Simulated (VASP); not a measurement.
# A VASP study of BaCoSO (LDA + U): structure first, properties next, part 4 of 9

How well does LDA + U reproduce what experiment finds for BaCoSO? The cell is relaxed first, and properties follow on it. The start is a computed cell from the Materials Project.

VASP 6.6.1, plane waves and PAW; the level of theory is named at each step.

Still holding for the runs below: The magnetic state follows from one typed start and may not be the lowest. The valence top and the conduction bottom belong to opposite spins.

So far, gap on the k-mesh (eV): step 2 (full relaxation (LDA + U)) 1.15. The relaxed cell has a, b, c = 3.925, 12.528, 6.003 Å (conventional setting).

## 4. Single point with fields (LDA + U)

Level of this step: LDA, DFT+U (Co d 5 eV), spin-polarised from a ferromagnetic start; plane waves and PAW (Ba_sv, Co, S, O) (VASP).

A single point on the relaxed cell gives a clean self-consistent state, with density, ELF and potential written out.

The input, INCAR:

```
SYSTEM = BaCoSO
PREC = Accurate
ENCUT = 520
EDIFF = 1E-06
NELM = 100
ISMEAR = 0
SIGMA = 0.05
LREAL = .FALSE.
ALGO = Normal
GGA = CA
NBANDS = 46
ISPIN = 2
MAGMOM = 0 0 2 2 0 0 0 0
LDAU = .TRUE.
LDAUTYPE = 2
LDAUL = -1 2 -1 -1
LDAUU = 0 5 0 0
LDAUJ = 0 0 0 0
LDAUPRINT = 1
LASPH = .TRUE.
LMAXMIX = 4
LORBIT = 11
LWAVE = .FALSE.
LCHARG = .TRUE.
ISIF = 2
LELF = .TRUE.
LVHAR = .TRUE.
```

The input, POSCAR:

```
BaCoSO
1.0
    3.9254967528      0.0000000000      0.0000000000
    0.0000000000      0.0000000000      6.0033895873
    1.9627483764     -6.2641954150      0.0000000000
Ba Co S O
2 2 2 2
Direct
    0.3872647693      0.2500000000      0.2254704613
    0.6127352307      0.7500000000      0.7745295387
    0.0948693105      0.2500000000      0.8102613790
    0.9051306895      0.7500000000      0.1897386210
    0.6917179305      0.2500000000      0.6165641390
    0.3082820695      0.7500000000      0.3834358610
    0.0000000000      0.5000000000      0.0000000000
    0.0000000000      0.0000000000      0.0000000000
```

The input, KPOINTS:

```
Automatic mesh
0
Gamma
5 3 5
0 0 0
```

Potentials, in the order of the species: Ba_sv, Co, S and O (LDA family, release 64).

Run with:

```console
$ mpirun -np 4 vasp_std
```

The program printed:

```text
[banner, memory and clock lines left out]
running    4 mpi-ranks, on    1 nodes
 distrk:  each k-point on    4 cores,    1 groups
 distr:  one band on    1 cores,    4 groups

 POSCAR found type information on POSCAR BaCoS O
 POSCAR found :  4 types and       8 ions
 LDA part: xc-table for (Slater(with rela. corr.)+CA(PZ))
 , standard interpolation
|                                                                             |
|           W    W    AA    RRRRR   N    N  II  N    N   GGGG   !!!           |
|           W    W   A  A   R    R  NN   N  II  NN   N  G    G  !!!           |
|           W    W  A    A  R    R  N N  N  II  N N  N  G       !!!           |
|           W WW W  AAAAAA  RRRRR   N  N N  II  N  N N  G  GGG   !            |
|           WW  WW  A    A  R   R   N   NN  II  N   NN  G    G                |
|           W    W  A    A  R    R  N    N  II  N    N   GGGG   !!!           |
|                                                                             |
|     The number of bands has been changed from the values supplied in        |
|     The orbitals not found in the WAVECAR file will be initialized with     |
|     random numbers, which is usually adequate. For correlated               |
|     calculations, however, you should redo the groundstate calculation.     |
|     I found NBANDS = 46. Now, NBANDS = 48.                                  |
|                                                                             |

 POSCAR, INCAR and KPOINTS ok, starting setup
 FFT: planning ... GRIDC
 FFT: planning ... GRID_SOFT
 FFT: planning ... GRID
 WAVECAR not read
 entering main loop
       N       E                     dE             d eps       ncg     rms          rms(c)
DAV:   1     0.555498206673E+03    0.55550E+03   -0.26568E+04  3456   0.128E+03
DAV:   2     0.178285613473E+02   -0.53767E+03   -0.49157E+03  3688   0.320E+02
DAV:   3    -0.490144253481E+02   -0.66843E+02   -0.64926E+02  4192   0.129E+02
DAV:   4    -0.524996698663E+02   -0.34852E+01   -0.34531E+01  4904   0.268E+01
DAV:   5    -0.526544217221E+02   -0.15475E+00   -0.15462E+00  5048   0.503E+00    0.280E+01
DAV:   6    -0.511642298980E+02    0.14902E+01   -0.76977E+01  4760   0.961E+01    0.443E+01
DAV:   7    -0.466805429751E+02    0.44837E+01   -0.28971E+01  4648   0.680E+01    0.130E+01
DAV:   8    -0.478110282730E+02   -0.11305E+01   -0.65695E+00  4944   0.130E+01    0.874E+00
DAV:   9    -0.481546862964E+02   -0.34366E+00   -0.23924E+00  5696   0.143E+01    0.310E+00
DAV:  10    -0.484542889641E+02   -0.29960E+00   -0.61339E-01  4848   0.708E+00    0.160E+00
DAV:  11    -0.484630151420E+02   -0.87262E-02   -0.94610E-02  5040   0.232E+00    0.904E-01
DAV:  12    -0.484744819648E+02   -0.11467E-01   -0.21502E-02  5040   0.120E+00    0.407E-01
DAV:  13    -0.484773868685E+02   -0.29049E-02   -0.50013E-03  4880   0.470E-01    0.255E-01
DAV:  14    -0.484780635507E+02   -0.67668E-03   -0.84643E-04  4832   0.279E-01    0.156E-01
DAV:  15    -0.484784486733E+02   -0.38512E-03   -0.66366E-04  5176   0.300E-01    0.625E-02
DAV:  16    -0.484785157384E+02   -0.67065E-04   -0.36276E-04  5240   0.157E-01    0.275E-02
DAV:  17    -0.484785179044E+02   -0.21660E-05   -0.55510E-05  4312   0.432E-02    0.183E-02
DAV:  18    -0.484785170955E+02    0.80895E-06   -0.58776E-06  4344   0.167E-02
   1 F= -.48478517E+02 E0= -.48478517E+02  d E =-.309440E-12  mag=     6.0002
```

Elapsed: 46 s, on 4 MPI ranks of Intel Xeon 6975P-C (Granite Rapids), shared host; peak memory 0.84 GiB; 3 min of CPU time.

From OUTCAR (step 4):

```text
 Found     18 irreducible k-points:

   k-points           NKPTS =     18   k-points in BZ     NKDIM =     18   number of bands    NBANDS=     48

   NELECT =      62.0000    total number of electrons

atom =   3  type =  2  l = 2

 onsite density matrix

spin component  1

  0.9796 -0.0000 -0.0000 -0.0000  0.0000
 -0.0000  0.9966 -0.0000  0.0000 -0.0000
 -0.0000 -0.0000  0.9864  0.0000 -0.0038
 -0.0000  0.0000  0.0000  0.9704  0.0000
  0.0000 -0.0000 -0.0038  0.0000  0.9654

spin component  2

  0.1385  0.0000 -0.0000 -0.0000 -0.0000
  0.0000  0.1562  0.0000 -0.0000  0.0000
 -0.0000  0.0000  0.2795  0.0000  0.2939
 -0.0000 -0.0000  0.0000  0.9540 -0.0000
 -0.0000  0.0000  0.2939 -0.0000  0.8155

 occupancies and eigenvectors

  o =  0.1385  v =  0.0000  0.0000  0.0000  0.0000  0.0000  1.0000  0.0000  0.0000  0.0000  0.0000      0.0000  0.0000  0.0000  0.0000  0.0000  0.0000  0.0000  0.0000  0.0000  0.0000
  o =  0.1497  v =  0.0000  0.0000  0.0000  0.0000  0.0000  0.0000 -0.0000 -0.9148 -0.0000  0.4039      0.0000  0.0000  0.0000  0.0000  0.0000  0.0000  0.0000  0.0000  0.0000  0.0000
  o =  0.1562  v =  0.0000  0.0000  0.0000  0.0000  0.0000  0.0000  1.0000 -0.0000  0.0000  0.0000      0.0000  0.0000  0.0000  0.0000  0.0000  0.0000  0.0000  0.0000  0.0000  0.0000
  o =  0.9453  v =  0.0000  0.0000  0.0000  0.0000  0.0000  0.0000 -0.0000 -0.4039 -0.0000 -0.9148      0.0000  0.0000  0.0000  0.0000  0.0000  0.0000  0.0000  0.0000  0.0000  0.0000
  o =  0.9540  v =  0.0000  0.0000  0.0000  0.0000  0.0000  0.0000 -0.0000 -0.0000  1.0000 -0.0000      0.0000  0.0000  0.0000  0.0000  0.0000  0.0000  0.0000  0.0000  0.0000  0.0000
  o =  0.9647  v =  0.0000  0.0000  0.1731  0.0000  0.9849  0.0000  0.0000  0.0000  0.0000  0.0000      0.0000  0.0000  0.0000  0.0000  0.0000  0.0000  0.0000  0.0000  0.0000  0.0000
  o =  0.9704  v =  0.0000  0.0000 -0.0000 -1.0000  0.0000  0.0000  0.0000  0.0000  0.0000  0.0000      0.0000  0.0000  0.0000  0.0000  0.0000  0.0000  0.0000  0.0000  0.0000  0.0000
  o =  0.9796  v =  1.0000  0.0000  0.0000  0.0000  0.0000  0.0000  0.0000  0.0000  0.0000  0.0000      0.0000  0.0000  0.0000  0.0000  0.0000  0.0000  0.0000  0.0000  0.0000  0.0000
  o =  0.9871  v =  0.0000  0.0000 -0.9849  0.0000  0.1731  0.0000  0.0000  0.0000  0.0000  0.0000      0.0000  0.0000  0.0000  0.0000  0.0000  0.0000  0.0000  0.0000  0.0000  0.0000
  o =  0.9966  v =  0.0000  1.0000  0.0000  0.0000 -0.0000  0.0000  0.0000  0.0000  0.0000  0.0000      0.0000  0.0000  0.0000  0.0000  0.0000  0.0000  0.0000  0.0000  0.0000  0.0000

atom =   4  type =  2  l = 2

 onsite density matrix

spin component  1

  0.9796 -0.0000 -0.0000 -0.0000  0.0000
 -0.0000  0.9966 -0.0000  0.0000  0.0000
 -0.0000 -0.0000  0.9864  0.0000 -0.0038
 -0.0000  0.0000  0.0000  0.9704  0.0000
  0.0000  0.0000 -0.0038  0.0000  0.9654

spin component  2

  0.1385  0.0000 -0.0000  0.0000 -0.0000
  0.0000  0.1562 -0.0000 -0.0000 -0.0000
 -0.0000 -0.0000  0.2795  0.0000  0.2939
  0.0000 -0.0000  0.0000  0.9540 -0.0000
 -0.0000 -0.0000  0.2939 -0.0000  0.8155

 occupancies and eigenvectors

  o =  0.1385  v =  0.0000  0.0000  0.0000  0.0000  0.0000  1.0000  0.0000  0.0000  0.0000  0.0000      0.0000  0.0000  0.0000  0.0000  0.0000  0.0000  0.0000  0.0000  0.0000  0.0000
  o =  0.1497  v =  0.0000  0.0000  0.0000  0.0000  0.0000  0.0000 -0.0000  0.9148  0.0000 -0.4039      0.0000  0.0000  0.0000  0.0000  0.0000  0.0000  0.0000  0.0000  0.0000  0.0000
  o =  0.1562  v =  0.0000  0.0000  0.0000  0.0000  0.0000  0.0000  1.0000  0.0000 -0.0000 -0.0000      0.0000  0.0000  0.0000  0.0000  0.0000  0.0000  0.0000  0.0000  0.0000  0.0000
  o =  0.9453  v =  0.0000  0.0000  0.0000  0.0000  0.0000  0.0000  0.0000 -0.4039 -0.0000 -0.9148      0.0000  0.0000  0.0000  0.0000  0.0000  0.0000  0.0000  0.0000  0.0000  0.0000
  o =  0.9540  v =  0.0000  0.0000  0.0000  0.0000  0.0000  0.0000  0.0000  0.0000 -1.0000  0.0000      0.0000  0.0000  0.0000  0.0000  0.0000  0.0000  0.0000  0.0000  0.0000  0.0000
  o =  0.9647  v =  0.0000 -0.0000  0.1731 -0.0000  0.9849  0.0000  0.0000  0.0000  0.0000  0.0000      0.0000  0.0000  0.0000  0.0000  0.0000  0.0000  0.0000  0.0000  0.0000  0.0000
  o =  0.9704  v =  0.0000 -0.0000  0.0000 -1.0000 -0.0000  0.0000  0.0000  0.0000  0.0000  0.0000      0.0000  0.0000  0.0000  0.0000  0.0000  0.0000  0.0000  0.0000  0.0000  0.0000
  o =  0.9796  v =  1.0000  0.0000  0.0000  0.0000  0.0000  0.0000  0.0000  0.0000  0.0000  0.0000      0.0000  0.0000  0.0000  0.0000  0.0000  0.0000  0.0000  0.0000  0.0000  0.0000
  o =  0.9871  v =  0.0000  0.0000 -0.9849 -0.0000  0.1731  0.0000  0.0000  0.0000  0.0000  0.0000      0.0000  0.0000  0.0000  0.0000  0.0000  0.0000  0.0000  0.0000  0.0000  0.0000
  o =  0.9966  v =  0.0000  1.0000  0.0000 -0.0000  0.0000  0.0000  0.0000  0.0000  0.0000  0.0000      0.0000  0.0000  0.0000  0.0000  0.0000  0.0000  0.0000  0.0000  0.0000  0.0000

 E-fermi :   4.2800

 spin component 1
 k-point     1 :       0.0000    0.0000    0.0000
  band No.  band energies     occupation
    ...
     30       2.5056      1.00000
     31       2.5782      1.00000
     32       3.6821      1.00000
     33       3.8775      1.00000
     34       4.0552      1.00000
     35       6.9477      0.00000
     36       7.2827      0.00000
     37       7.5416      0.00000
     38       8.1194      0.00000
     39       8.9592      0.00000
    ...

 k-point     2 :       0.2000    0.0000    0.0000
  band No.  band energies     occupation
    ...
     30       2.4396      1.00000
     31       2.7549      1.00000
     32       2.8283      1.00000
     33       3.3147      1.00000
     34       3.8222      1.00000
     35       7.8913      0.00000
     36       8.2160      0.00000
     37       8.4631      0.00000
     38       8.5737      0.00000
     39       8.8443      0.00000
    ...

 k-point     3 :       0.4000    0.0000   -0.0000
  band No.  band energies     occupation
    ...
     30       2.6592      1.00000
     31       2.6884      1.00000
     32       3.1106      1.00000
     33       3.1979      1.00000
     34       3.2245      1.00000
     35       7.4683      0.00000
     36       8.4177      0.00000
     37       8.5951      0.00000
     38       9.0065      0.00000
     39       9.2656      0.00000
    ...

 k-point     4 :       0.0000    0.3333    0.0000
  band No.  band energies     occupation
    ...
     30       2.5221      1.00000
     31       3.1835      1.00000
     32       3.4428      1.00000
     33       3.5563      1.00000
     34       3.6897      1.00000
     35       7.4611      0.00000
     36       7.5567      0.00000
     37       7.6325      0.00000
     38       7.6365      0.00000
     39       8.3803      0.00000
    ...

  Total       -0.0164675     -0.0360470     -0.0323282      0.0000000     -0.0000000      0.0000000
  in kB       -0.1787232     -0.3912218     -0.3508616      0.0000000     -0.0000000      0.0000000
  external PRESSURE =      -0.3069356 kB  Pullay stress =       0.0000000 kB

 POSITION                                       TOTAL-FORCE (eV/Angst)
 -----------------------------------------------------------------------------------
      1.96275     -1.41239      1.50085        -0.000000      0.009231      0.000000
      3.92550     -4.85180      4.50254        -0.000000     -0.009231      0.000000
      1.96275     -5.07564      1.50085         0.000000     -0.004725      0.000000
      3.92550     -1.18856      4.50254        -0.000000      0.004725      0.000000
      3.92550     -3.86228      1.50085         0.000000     -0.006276      0.000000
      1.96275     -2.40192      4.50254        -0.000000      0.006276      0.000000
      0.00000      0.00000      3.00169         0.000000      0.000000      0.000000
      0.00000      0.00000      0.00000         0.000000      0.000000      0.000000
 -----------------------------------------------------------------------------------
    total drift:                               -0.000000     -0.000000      0.000000

  FREE ENERGIE OF THE ION-ELECTRON SYSTEM (eV)
  ---------------------------------------------------
  free  energy   TOTEN  =       -48.4785170955 eV

  energy  without entropy=      -48.4785170955  energy(sigma->0) =      -48.47851710

[... 10 parts as in an earlier step ...]

[... 9 further parts left out ...]
```

With spin, VASP writes an ELF for each channel.

Numbers from this step:

```yaml
scf_cycles: 18
bands: 48
fermi_energy: 4.28 eV
pressure: -0.03069 GPa
```

Valence electrons inside each PAW sphere by angular momentum. Sphere charges, by row:

| atom | s (e) | p (e) | d (e) | tot (e) |
| --- | --- | --- | --- | --- |
| Ba1 | 2.008 | 5.608 | 0.33 | 7.945 |
| Ba2 | 2.008 | 5.608 | 0.33 | 7.945 |
| Co3 | 0.4 | 0.495 | 7.213 | 8.109 |
| Co4 | 0.4 | 0.495 | 7.213 | 8.109 |
| S5 | 1.315 | 2.453 | 0 | 3.768 |
| S6 | 1.315 | 2.453 | 0 | 3.768 |
| O7 | 1.539 | 3.433 | 0 | 4.973 |
| O8 | 1.539 | 3.433 | 0 | 4.973 |

Spin density in the bc plane of the conventional cell at fractional x = 0.000, with atoms of Ba and Co and S and O within 0.2 Å of it.

Values in e/Å³, 9 rows by 16 columns, each cell a mean:
```
0.1 0.0 0.0 0.0 0.0 0.0 0.0 0.0 0.0 0.0 0.0 0.0 0.0 0.0 0.1 0.1
0.0 0.0 0.0 0.0 0.0 0.0 0.0 0.0 0.0 0.0 0.0 0.0 0.0 0.2 1.8 0.4
0.0 0.0 0.0 0.0 0.0 0.0 0.0 0.0 0.0 0.0 0.0 0.0 0.0 0.2 2.3 0.5
0.1 0.0 0.0 0.0 0.0 0.0 0.0 0.0 0.0 0.0 0.0 0.0 0.0 0.1 0.3 0.1
0.2 0.0 0.0 0.0 0.0 0.0 0.0 0.0 0.0 0.0 0.0 0.0 0.0 0.0 0.0 0.1
0.1 0.6 0.2 0.0 0.0 0.0 0.0 0.0 0.0 0.0 0.0 0.0 0.0 0.0 0.0 0.0
0.2 2.6 0.6 0.0 0.0 0.0 0.0 0.0 0.0 0.0 0.0 0.0 0.0 0.0 0.0 0.0
0.1 1.1 0.4 0.0 0.0 0.0 0.0 0.0 0.0 0.0 0.0 0.0 0.0 0.0 0.0 0.0
0.1 0.0 0.0 0.0 0.0 0.0 0.0 0.0 0.0 0.0 0.0 0.0 0.0 0.0 0.0 0.1
```
Columns run along b (12.5 Å), rows up along c (6.0 Å), edges of the conventional cell, whose origin can differ from the input's. Atoms in or near the plane, at fractional coordinates: Ba at (0.39, 0.25), Ba at (0.61, 0.75), Co at (0.09, 0.25), Co at (0.91, 0.75), S at (0.69, 0.25), S at (0.31, 0.75), O at (0.00, 0.50), O at (0.00, 0.00).

Electrostatic potential energy in the bc plane of the conventional cell at fractional x = 0.000, with atoms of Ba and Co and S and O within 0.2 Å of it. With pseudopotentials it is smooth inside the atoms' cores, unlike the true potential.

Ten even steps from '0' (-83 eV) to '9' (4 eV), each cell a mean:
```
36999999999999999999888999999999984
89999999998799999998878899999988888
99999999962259999988767789999863379
99999999820028999987666789999830048
99999999830038999987666789999840058
99999999975479999998777889999975689
58999999999999999998888899999999986
35999999999999999999999999999999973
36999999999998899999999999999999984
78888999999887888999999878999999998
98424899998876778999997313899999999
97100699998766678999995000699999999
97201799998776678999996101799999999
98756899999877788999998646999999999
57999999999988889999999999999999996
35999999999999999999999999999999973
```
Columns run along b (12.5 Å; values clipped at the 3rd and 97th percentile), rows up along c (6.0 Å), edges of the conventional cell, whose origin can differ from the input's. Atoms in or near the plane, at fractional coordinates: Ba at (0.39, 0.25), Ba at (0.61, 0.75), Co at (0.09, 0.25), Co at (0.91, 0.75), S at (0.69, 0.25), S at (0.31, 0.75), O at (0.00, 0.50), O at (0.00, 0.00).

Valence density in the bc plane of the conventional cell at fractional x = 0.000, with atoms of Ba and Co and S and O within 0.2 Å of it. It is the smooth field of the valence electrons, not physical close to the nuclei.

Ten steps, logarithmic in the rise over the least value, from '0' (0.0 e/Å³) to '9' (8.2 e/Å³), each cell a mean:
```
97420000122321100001233210000012368
65310001244442100013555420000124446
32100002455554210135656541001368764
21000012453354210145545642012589974
21000012454454210135555542002479974
43200001355553200024565531001246654
76310001234432100012444320000112357
98420000012221100001122211000001369
97421000001233321000012232100001368
65443210001355542100123444320000246
35787421013565654200134555431000123
36999631013554565200235415531000001
35898631013565564200135545531000012
44565310002456653100124555421000134
76432100001244432000013343210000257
98521000001122210000012221100001369
```
Columns run along b (12.5 Å), rows up along c (6.0 Å), edges of the conventional cell, whose origin can differ from the input's. Atoms in or near the plane, at fractional coordinates: Ba at (0.39, 0.25), Ba at (0.61, 0.75), Co at (0.09, 0.25), Co at (0.91, 0.75), S at (0.69, 0.25), S at (0.31, 0.75), O at (0.00, 0.50), O at (0.00, 0.00).

In this run the pressure is -0.03 GPa, small enough to go on.

[end of part 4 of 9]

[Lines on the potential files, build, host, timing and source positions are cut from VASP's logs without a mark.]

[Logs are printed without paths, hosts, clocks, repeated set-up lines and the standing remarks that a program may print on its own settings, such as how far it seeks lower states.]

[Hosts, paths, dates, database ids (printed as entryN), source tags and the programs' standing remarks are cut or masked in the printed files.]

[A measured line is paired with the nearest computed mode of its activity, which favours agreement.]

[In band tables of VASP the shares of atoms and orbitals are scaled to a sum of 1 inside the atoms' spheres.]
